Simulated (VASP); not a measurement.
# Th3Sb4 (R3c) in VASP: electric field gradients with r2SCAN

Aim: the electric field gradients of Th3Sb4 with r2SCAN.

All numbers are computed with VASP 6.6.1; they aren't measurements. Logs are shortened: lines on timing, memory, paths and dates and some standing lists are left out, and cuts for length are marked.

### 1 The cell of the first run

The structure is trigonal, space group R3c (No. 161). The conventional cell has a = 13.121 Å, b = 13.121 Å, c = 8.279 Å, α = 90.00°, β = 90.00°, γ = 120.00°. Within 4.5 Å of Th (site symmetry 1) lie 8 Sb at 3.18 to 3.33 Å and 8 Th at 4.34 to 4.45 Å. Within 4.2 Å of Sb (site symmetry 3) lie 6 Th at 3.21 to 3.29 Å and 5 Sb at 3.50 to 4.14 Å. Within 4.2 Å of Sb (site symmetry 1) lie 6 Th at 3.18 to 3.33 Å and 5 Sb at 3.50 to 4.03 Å.

### 2 Electric field gradients, r2SCAN (equal xy, yz and zx shear strains of +2 %)

The input, POSCAR:

```
Th3Sb4
1.0
   -4.5922800000      4.6860000000      4.6860000000
    4.6860000000     -4.5922800000      4.6860000000
    4.6860000000      4.6860000000     -4.5922800000
Th Sb
6 8
Direct
    0.2500000000      0.6250000000      0.3750000000
    0.3750000000      0.2500000000      0.6250000000
    0.7500000000      0.8750000000      0.1250000000
    0.1250000000      0.7500000000      0.8750000000
    0.6250000000      0.3750000000      0.2500000000
    0.8750000000      0.1250000000      0.7500000000
    0.1588635521      0.1588635521      0.1588635521
    0.8411364479      0.5000000000      0.0000000000
    0.5000000000      0.0000000000      0.3411364479
    0.0000000000      0.8411364479      0.5000000000
    0.3411364479      0.5000000000      0.0000000000
    0.6588635521      0.6588635521      0.6588635521
    0.0000000000      0.3411364479      0.5000000000
    0.5000000000      0.0000000000      0.8411364479
```

The input, INCAR.step1:

```
SYSTEM = Th3Sb4
PREC = Accurate
ENCUT = 520
ISMEAR = -1
SIGMA = 0.02
LREAL = .False.
LASPH = .True.
NELM = 100
NBANDS = 69
GGA = PE
ALGO = Normal
EDIFF = 1E-4
LWAVE = .True.
LCHARG = .False.
```

The input, INCAR.step2:

```
SYSTEM = Th3Sb4
PREC = Accurate
ENCUT = 520
EDIFF = 1E-8
ISMEAR = -1
SIGMA = 0.02
LREAL = .False.
LASPH = .True.
NELM = 100
ALGO = Normal
ISIF = 2
LWAVE = .False.
LCHARG = .False.
METAGGA = R2SCAN
LMIXTAU = .True.
LEFG = .True.
NBANDS = 69
ISTART = 1
```

The input, KPOINTS:

```
regular mesh
0
Gamma
  4 4 4
  0 0 0
```

Potentials or basis: VASP PAW PBE potentials, release 64 (Th, Sb).

Launch:

```console
$ cat potpaw_PBE.64/Th/POTCAR potpaw_PBE.64/Sb/POTCAR > POTCAR
$ cp INCAR.step1 INCAR
$ mpirun -np 1 vasp_std > vasp.out
$ cp INCAR.step2 INCAR
$ mpirun -np 1 vasp_std > vasp.out
```

OUTCAR:

```text
SYSTEM = Th3Sb4
   PREC = Accurate
   ENCUT = 520
   EDIFF = 1E-8
   ISMEAR = -1
   LREAL = .False.
   LASPH = .True.
   NELM = 100
   ISIF = 2
   METAGGA = R2SCAN
   ISTART = 1

 ion  position               nearest neighbor table
   1  0.250  0.625  0.375-  13 3.18   9 3.20  12 3.21   8 3.23  10 3.25  11 3.26   7 3.29  14 3.33

   2  0.375  0.250  0.625-   9 3.18  11 3.20  12 3.21  10 3.23  14 3.25  13 3.26   7 3.29   8 3.33

   3  0.750  0.875  0.125-  14 3.18  10 3.20   7 3.21  11 3.23   9 3.25   8 3.26  12 3.29  13 3.33
[... 9 lines left out ...]
   8  0.841  0.500  0.000-   4 3.18   6 3.20   1 3.23   5 3.25   3 3.26   2 3.33  12 3.50  10 3.55
                            14 3.55
   9  0.500  0.000  0.341-   2 3.18   1 3.20   6 3.23   3 3.25   5 3.26   4 3.33   7 3.50  13 3.55
                            11 3.55
  10  0.000  0.841  0.500-   6 3.18   3 3.20   2 3.23   1 3.25   4 3.26   5 3.33  12 3.50  14 3.55
                             8 3.55
  11  0.341  0.500  0.000-   5 3.18   2 3.20   3 3.23   4 3.25   1 3.26   6 3.33   7 3.50   9 3.55
                            13 3.55
  12  0.659  0.659  0.659-   1 3.21   2 3.21   5 3.21   4 3.29   6 3.29   3 3.29   8 3.50  10 3.50
                            14 3.50
  13  0.000  0.341  0.500-   1 3.18   5 3.20   4 3.23   6 3.25   2 3.26   3 3.33   7 3.50  11 3.55
                             9 3.55
  14  0.500  0.000  0.841-   3 3.18   4 3.20   5 3.23   2 3.25   6 3.26   1 3.33  12 3.50   8 3.55
                            10 3.55

  LATTYP: Found a trigonal (rhomboedric) cell.
 ALAT       =     8.0626439583
 COS(alpha) =    -0.3242805026

  Lattice vectors:

 A1 = (  -4.5922800000,   4.6860000000,   4.6860000000)
 A2 = (   4.6860000000,  -4.5922800000,   4.6860000000)
 A3 = (   4.6860000000,   4.6860000000,  -4.5922800000)

Analysis of symmetry for initial positions (statically):
=====================================================================
 Subroutine PRICEL returns:
 Original cell was already a primitive cell.

 Routine SETGRP: Setting up the symmetry group for a
 trigonal (rhombohedral) supercell.

 Subroutine GETGRP returns: Found  6 space group operations
 (whereof  3 operations were pure point group operations)
 out of a pool of 12 trial point group operations.

The static configuration has the point symmetry C_3 .
 The point group associated with its full space group is C_3v.

Analysis of symmetry for dynamics (positions and initial velocities):
=====================================================================
 Subroutine PRICEL returns:
 Original cell was already a primitive cell.

 Routine SETGRP: Setting up the symmetry group for a
 trigonal (rhombohedral) supercell.

 Subroutine GETGRP returns: Found  6 space group operations
 (whereof  3 operations were pure point group operations)
 out of a pool of 12 trial point group operations.

The dynamic configuration has the point symmetry C_3 .
 The point group associated with its full space group is C_3v.

 Subroutine INISYM returns: Found  6 space group operations
 (whereof  3 operations are pure point group operations),
 and found     1 'primitive' translations

----------------------------------------------------------------------------------------

                                     Primitive cell

  volume of cell :     411.4693

  direct lattice vectors                    reciprocal lattice vectors
    -4.592280000  4.686000000  4.686000000    -0.002113306  0.105665291  0.105665291
     4.686000000 -4.592280000  4.686000000     0.105665291 -0.002113306  0.105665291
     4.686000000  4.686000000 -4.592280000     0.105665291  0.105665291 -0.002113306

  length of vectors
     8.062643958  8.062643958  8.062643958     0.149448230  0.149448230  0.149448230

  position of ions in fractional coordinates (direct lattice)
     0.250000000  0.625000000  0.375000000
     0.375000000  0.250000000  0.625000000
     0.750000000  0.875000000  0.125000000
     0.125000000  0.750000000  0.875000000
     0.625000000  0.375000000  0.250000000
     0.875000000  0.125000000  0.750000000
     0.158863552  0.158863552  0.158863552
     0.841136448  0.500000000  0.000000000
     0.500000000  0.000000000  0.341136448
     0.000000000  0.841136448  0.500000000
     0.341136448  0.500000000  0.000000000
     0.658863552  0.658863552  0.658863552
     0.000000000  0.341136448  0.500000000
     0.500000000  0.000000000  0.841136448

  ion indices of the primitive-cell ions
   primitive index   ion index
                 1           1
                 2           2
                 3           3
                 4           4
[... 82 lines left out ...]
   NUPDOWN=      -1.0000    fix difference up-down
   EMIN   =  10.00;   EMAX   =-10.00  energy-range for DOS
   EFERMI =   0.00;   METHOD = LEGACY
   ISMEAR =    -1;   SIGMA  =   0.02  broadening in eV -4-tet -1-fermi 0-gaus
   EFERMI_NEDOS =   21; number of points for ismear=-14 and -15
   IALGO  =     38    algorithm
   IMIX   =      4    mixing-type and parameters
     AMIX     =   0.40;   BMIX     =  1.00
     AMIX_MAG =   1.60;   BMIX_MAG =  1.00
  volume/ion in A,a.u.               =      29.39       198.34
  Fermi-wavevector in a.u.,A,eV,Ry     =   1.060967  2.004936 15.315399  1.125650
  Thomas-Fermi vector in A             =   2.196366
   LORBIT       =      0    0 simple, 1 ext, 2 COOP (PROOUT), +10 PAW based schemes
   METAGGA = R2SCAN    functional components
   LHFCALC =     F    Hartree Fock is set to
   AEXX    =    0.0000 exact exchange contribution
   IVDW    =     0    specifies the selected vdW correction
   LEPSILON=     F    determine dielectric tensor
   LRPA    =     F    only Hartree local field effects (RPA)
 non-spin polarized calculation
  energy-cutoff  :      520.00
  volume of cell :      411.47
 maximum number of plane-waves:     11134
   NGX = 29   NGY = 29   NGZ = 29

 number of electron     112.0000003 magnetization

 Free energy of the ion-electron system (eV)
  ---------------------------------------------------
  ext. energy  EPLUGINS =         0.00000000
  ---------------------------------------------------
  free energy    TOTEN  =      -661.76015051 eV

  energy without entropy =     -661.75981816  energy(sigma->0) =     -661.75998433

 E-fermi :   7.9732     XC(G=0): -10.9867

 val. band max:        7.8750369139   @ k =  -0.2500   0.2500   0.2500
 cond. band min:       8.0470983418   @ k =   0.0000   0.0000   0.0000
 fundamental gap:      0.1720614279
 Fermi energy:         7.9732492792

 k-point     1 :       0.0000    0.0000    0.0000
  band No.  band energies     occupation
      1     -33.1523      2.00000
      2     -33.1382      2.00000
      3     -33.1372      2.00000
      4     -33.1372      2.00000
      5     -33.1322      2.00000
      6     -33.1322      2.00000
[... 912 lines left out ...]
     67       9.7702      0.00000
     68       9.7735      0.00000
 [bands above 68 left out]

------------------------ aborting loop because EDIFF is reached ----------------------------------------

  FORCE on cell =-STRESS in cart. coord.  units (eV):
  Direction    XX          YY          ZZ          XY          YZ          ZX
  --------------------------------------------------------------------------------------
  -------------------------------------------------------------------------------------
  Total        6.7546594      6.7546594      6.7546594     -2.3644602     -2.3644602     -2.3644602
  in kB       26.3012647     26.3012647     26.3012647     -9.2067252     -9.2067252     -9.2067252
  external PRESSURE =      26.3012647 kB  Pullay stress =       0.0000000 kB

 VOLUME and BASIS-vectors are now :
 -----------------------------------------------------------------------------
  energy-cutoff  :      520.00
  volume of cell :      411.47
      direct lattice vectors                 reciprocal lattice vectors
    -4.592280000  4.686000000  4.686000000    -0.002113306  0.105665291  0.105665291
     4.686000000 -4.592280000  4.686000000     0.105665291 -0.002113306  0.105665291
     4.686000000  4.686000000 -4.592280000     0.105665291  0.105665291 -0.002113306

 POSITION                                       TOTAL-FORCE (eV/Angst)
 -----------------------------------------------------------------------------------
      3.53793      0.05858      2.37814         0.007056     -0.034056      0.042418
      2.37814      3.53793      0.05858         0.042418      0.007056     -0.034056
      1.24179      0.08201      7.04071         0.007056      0.042418     -0.034056
      7.04072      1.24179      0.08201        -0.034056      0.007056      0.042418
      0.05858      2.37814      3.53793        -0.034056      0.042418      0.007056
      0.08201      7.04072      1.24179         0.042418     -0.034056      0.007056
      0.75932      0.75932      0.75932        -0.003575     -0.003575     -0.003575
     -1.51973      1.64543      6.28457         0.008001      0.042326     -0.062168
     -0.69757      3.94157      0.77641        -0.062168      0.042326      0.008001
      6.28457     -1.51973      1.64543        -0.062168      0.008001      0.042326
      0.77641     -0.69757      3.94157         0.008001     -0.062168      0.042326
      3.14918      3.14918      3.14918        -0.003575     -0.003575     -0.003575
      3.94157      0.77641     -0.69757         0.042326      0.008001     -0.062168
      1.64543      6.28457     -1.51973         0.042326     -0.062168      0.008001
 -----------------------------------------------------------------------------------
    total drift:                                0.001457      0.001457      0.001457

  FREE ENERGIE OF THE ION-ELECTRON SYSTEM (eV)
  ---------------------------------------------------
  free  energy   TOTEN  =      -661.7601505070 eV

  energy  without entropy=     -661.7598181564  energy(sigma->0) =     -661.75998433

 Electric field gradients (V/A^2)
---------------------------------------------------------------------
 ion       V_xx      V_yy      V_zz      V_xy      V_xz      V_yz
---------------------------------------------------------------------
   1      15.752     9.305   -25.057    16.169    13.279    11.233
   2     -25.057    15.752     9.305    13.279    11.233    16.169
   3      15.752   -25.057     9.305    13.279    16.169    11.233
   4       9.305    15.752   -25.057    16.169    11.233    13.279
   5       9.305   -25.057    15.752    11.233    16.169    13.279
   6     -25.057     9.305    15.752    11.233    13.279    16.169
   7       0.000    -0.000    -0.000   -15.147   -15.147   -15.147
   8      -9.315    19.490   -10.175    23.667    23.884    -5.819
   9     -10.175    19.490    -9.315    -5.819    23.884    23.667
  10     -10.175    -9.315    19.490    23.884    -5.819    23.667
  11      -9.315   -10.175    19.490    23.884    23.667    -5.819
  12      -0.000    -0.000     0.000   -15.147   -15.147   -15.147
  13      19.490    -9.315   -10.175    23.667    -5.819    23.884
  14      19.490   -10.175    -9.315    -5.819    23.667    23.884
---------------------------------------------------------------------

 Electric field gradients after diagonalization (V/A^2)
 (convention: |V_zz| > |V_xx| > |V_yy|)
----------------------------------------------------------------------
 ion       V_xx      V_yy      V_zz     asymmetry (V_yy - V_xx)/ V_zz
----------------------------------------------------------------------
   1     -30.170    -3.956    34.126       0.768
   2     -30.170    -3.956    34.126       0.768
   3     -30.170    -3.956    34.126       0.768
   4     -30.170    -3.956    34.126       0.768
   5     -30.170    -3.956    34.126       0.768
   6     -30.170    -3.956    34.126       0.768
   7      15.147    15.147   -30.294       0.000
   8      34.072     7.023   -41.095       0.658
   9      34.072     7.023   -41.095       0.658
  10      34.072     7.023   -41.095       0.658
  11      34.072     7.023   -41.095       0.658
  12      15.147    15.147   -30.294       0.000
  13      34.072     7.023   -41.095       0.658
  14      34.072     7.023   -41.095       0.658
----------------------------------------------------------------------

           NMR quadrupolar parameters

 Cq : quadrupolar parameter    Cq=e*Q*V_zz/h
 eta: asymmetry parameters     (V_yy - V_xx)/ V_zz
 Q  : nuclear electric quadrupole moment in mb (millibarn)
----------------------------------------------------------------------
 ion       Cq(MHz)       eta       Q (mb)
----------------------------------------------------------------------
   1       0.083       0.768       1.000
   2       0.083       0.768       1.000
   3       0.083       0.768       1.000
   4       0.083       0.768       1.000
   5       0.083       0.768       1.000
   6       0.083       0.768       1.000
   7      -0.073       0.000       1.000
   8      -0.099       0.658       1.000
   9      -0.099       0.658       1.000
  10      -0.099       0.658       1.000
  11      -0.099       0.658       1.000
  12      -0.073       0.000       1.000
  13      -0.099       0.658       1.000
  14      -0.099       0.658       1.000
----------------------------------------------------------------------
```

Wall time 23 min (1 thread of Intel Xeon 6975P-C (Granite Rapids), shared host); peak memory 0.71 GiB.

Results:

- Free energy: -661.7602 eV
- Pressure: 2.6 GPa
- Largest force: 0.076 eV/Å
- Band gap on the k mesh: 0.17 eV (least direct gap 0.43 eV)
- Largest electric field gradient by atom: Th +34.1; Sb -30.3, -41.1 (each value once) V/Å²

Forces on the atoms (eV/Å):
```
Th   0.007 -0.034  0.042
Th   0.042  0.007 -0.034
Th   0.007  0.042 -0.034
Th  -0.034  0.007  0.042
Th  -0.034  0.042  0.007
Th   0.042 -0.034  0.007
Sb  -0.004 -0.004 -0.004
Sb   0.008  0.042 -0.062
Sb  -0.062  0.042  0.008
Sb  -0.062  0.008  0.042
Sb   0.008 -0.062  0.042
Sb  -0.004 -0.004 -0.004
Sb   0.042  0.008 -0.062
Sb   0.042 -0.062  0.008
```

Levels at points of the mesh, in eV from the valence-band top:
```
           k point  band 52  band 53  band 54  band 55  band 56  band 57  band 58  band 59  band 60  band 61
(0.00, 0.00, 0.00)    -0.65    -0.65    -0.35    -0.25    -0.25     0.17     0.17     0.81     0.81     0.81
(0.50, 0.00, 0.00)    -1.15    -1.05    -1.05    -0.26    -0.26     0.85     0.85     1.28     1.28     1.32
(0.50, 0.50, 0.00)    -1.18    -1.09    -0.98    -0.37    -0.26     0.84     0.88     1.23     1.28     1.29
(0.50, 0.50, 0.50)    -1.27    -0.13    -0.13    -0.13    -0.13     1.45     1.45     1.45     1.45     1.45
```

Electric field gradients, principal values (V/Å²):
```tsv
atom	least	middle	greatest (by size)
1 Th	-3.956	-30.170	34.126
2 Th	-3.956	-30.170	34.126
3 Th	-3.956	-30.170	34.126
4 Th	-3.956	-30.170	34.126
5 Th	-3.956	-30.170	34.126
6 Th	-3.956	-30.170	34.126
7 Sb	15.147	15.147	-30.294
8 Sb	7.023	34.072	-41.095
9 Sb	7.023	34.072	-41.095
10 Sb	7.023	34.072	-41.095
11 Sb	7.023	34.072	-41.095
12 Sb	15.147	15.147	-30.294
13 Sb	7.023	34.072	-41.095
14 Sb	7.023	34.072	-41.095
```

Caveat: the cell differs from its parent crystal (equal xy, yz and zx shear strains of +2 %); without QUAD_EFG the Cq values of the log hold for a quadrupole moment of 1 mb, not for the nuclei; the PAW data sets were made with another functional, which shifts forces and pressure a little; spin-orbit coupling is left out, which moves the levels of the heavy elements. A k mesh can miss the band edges.
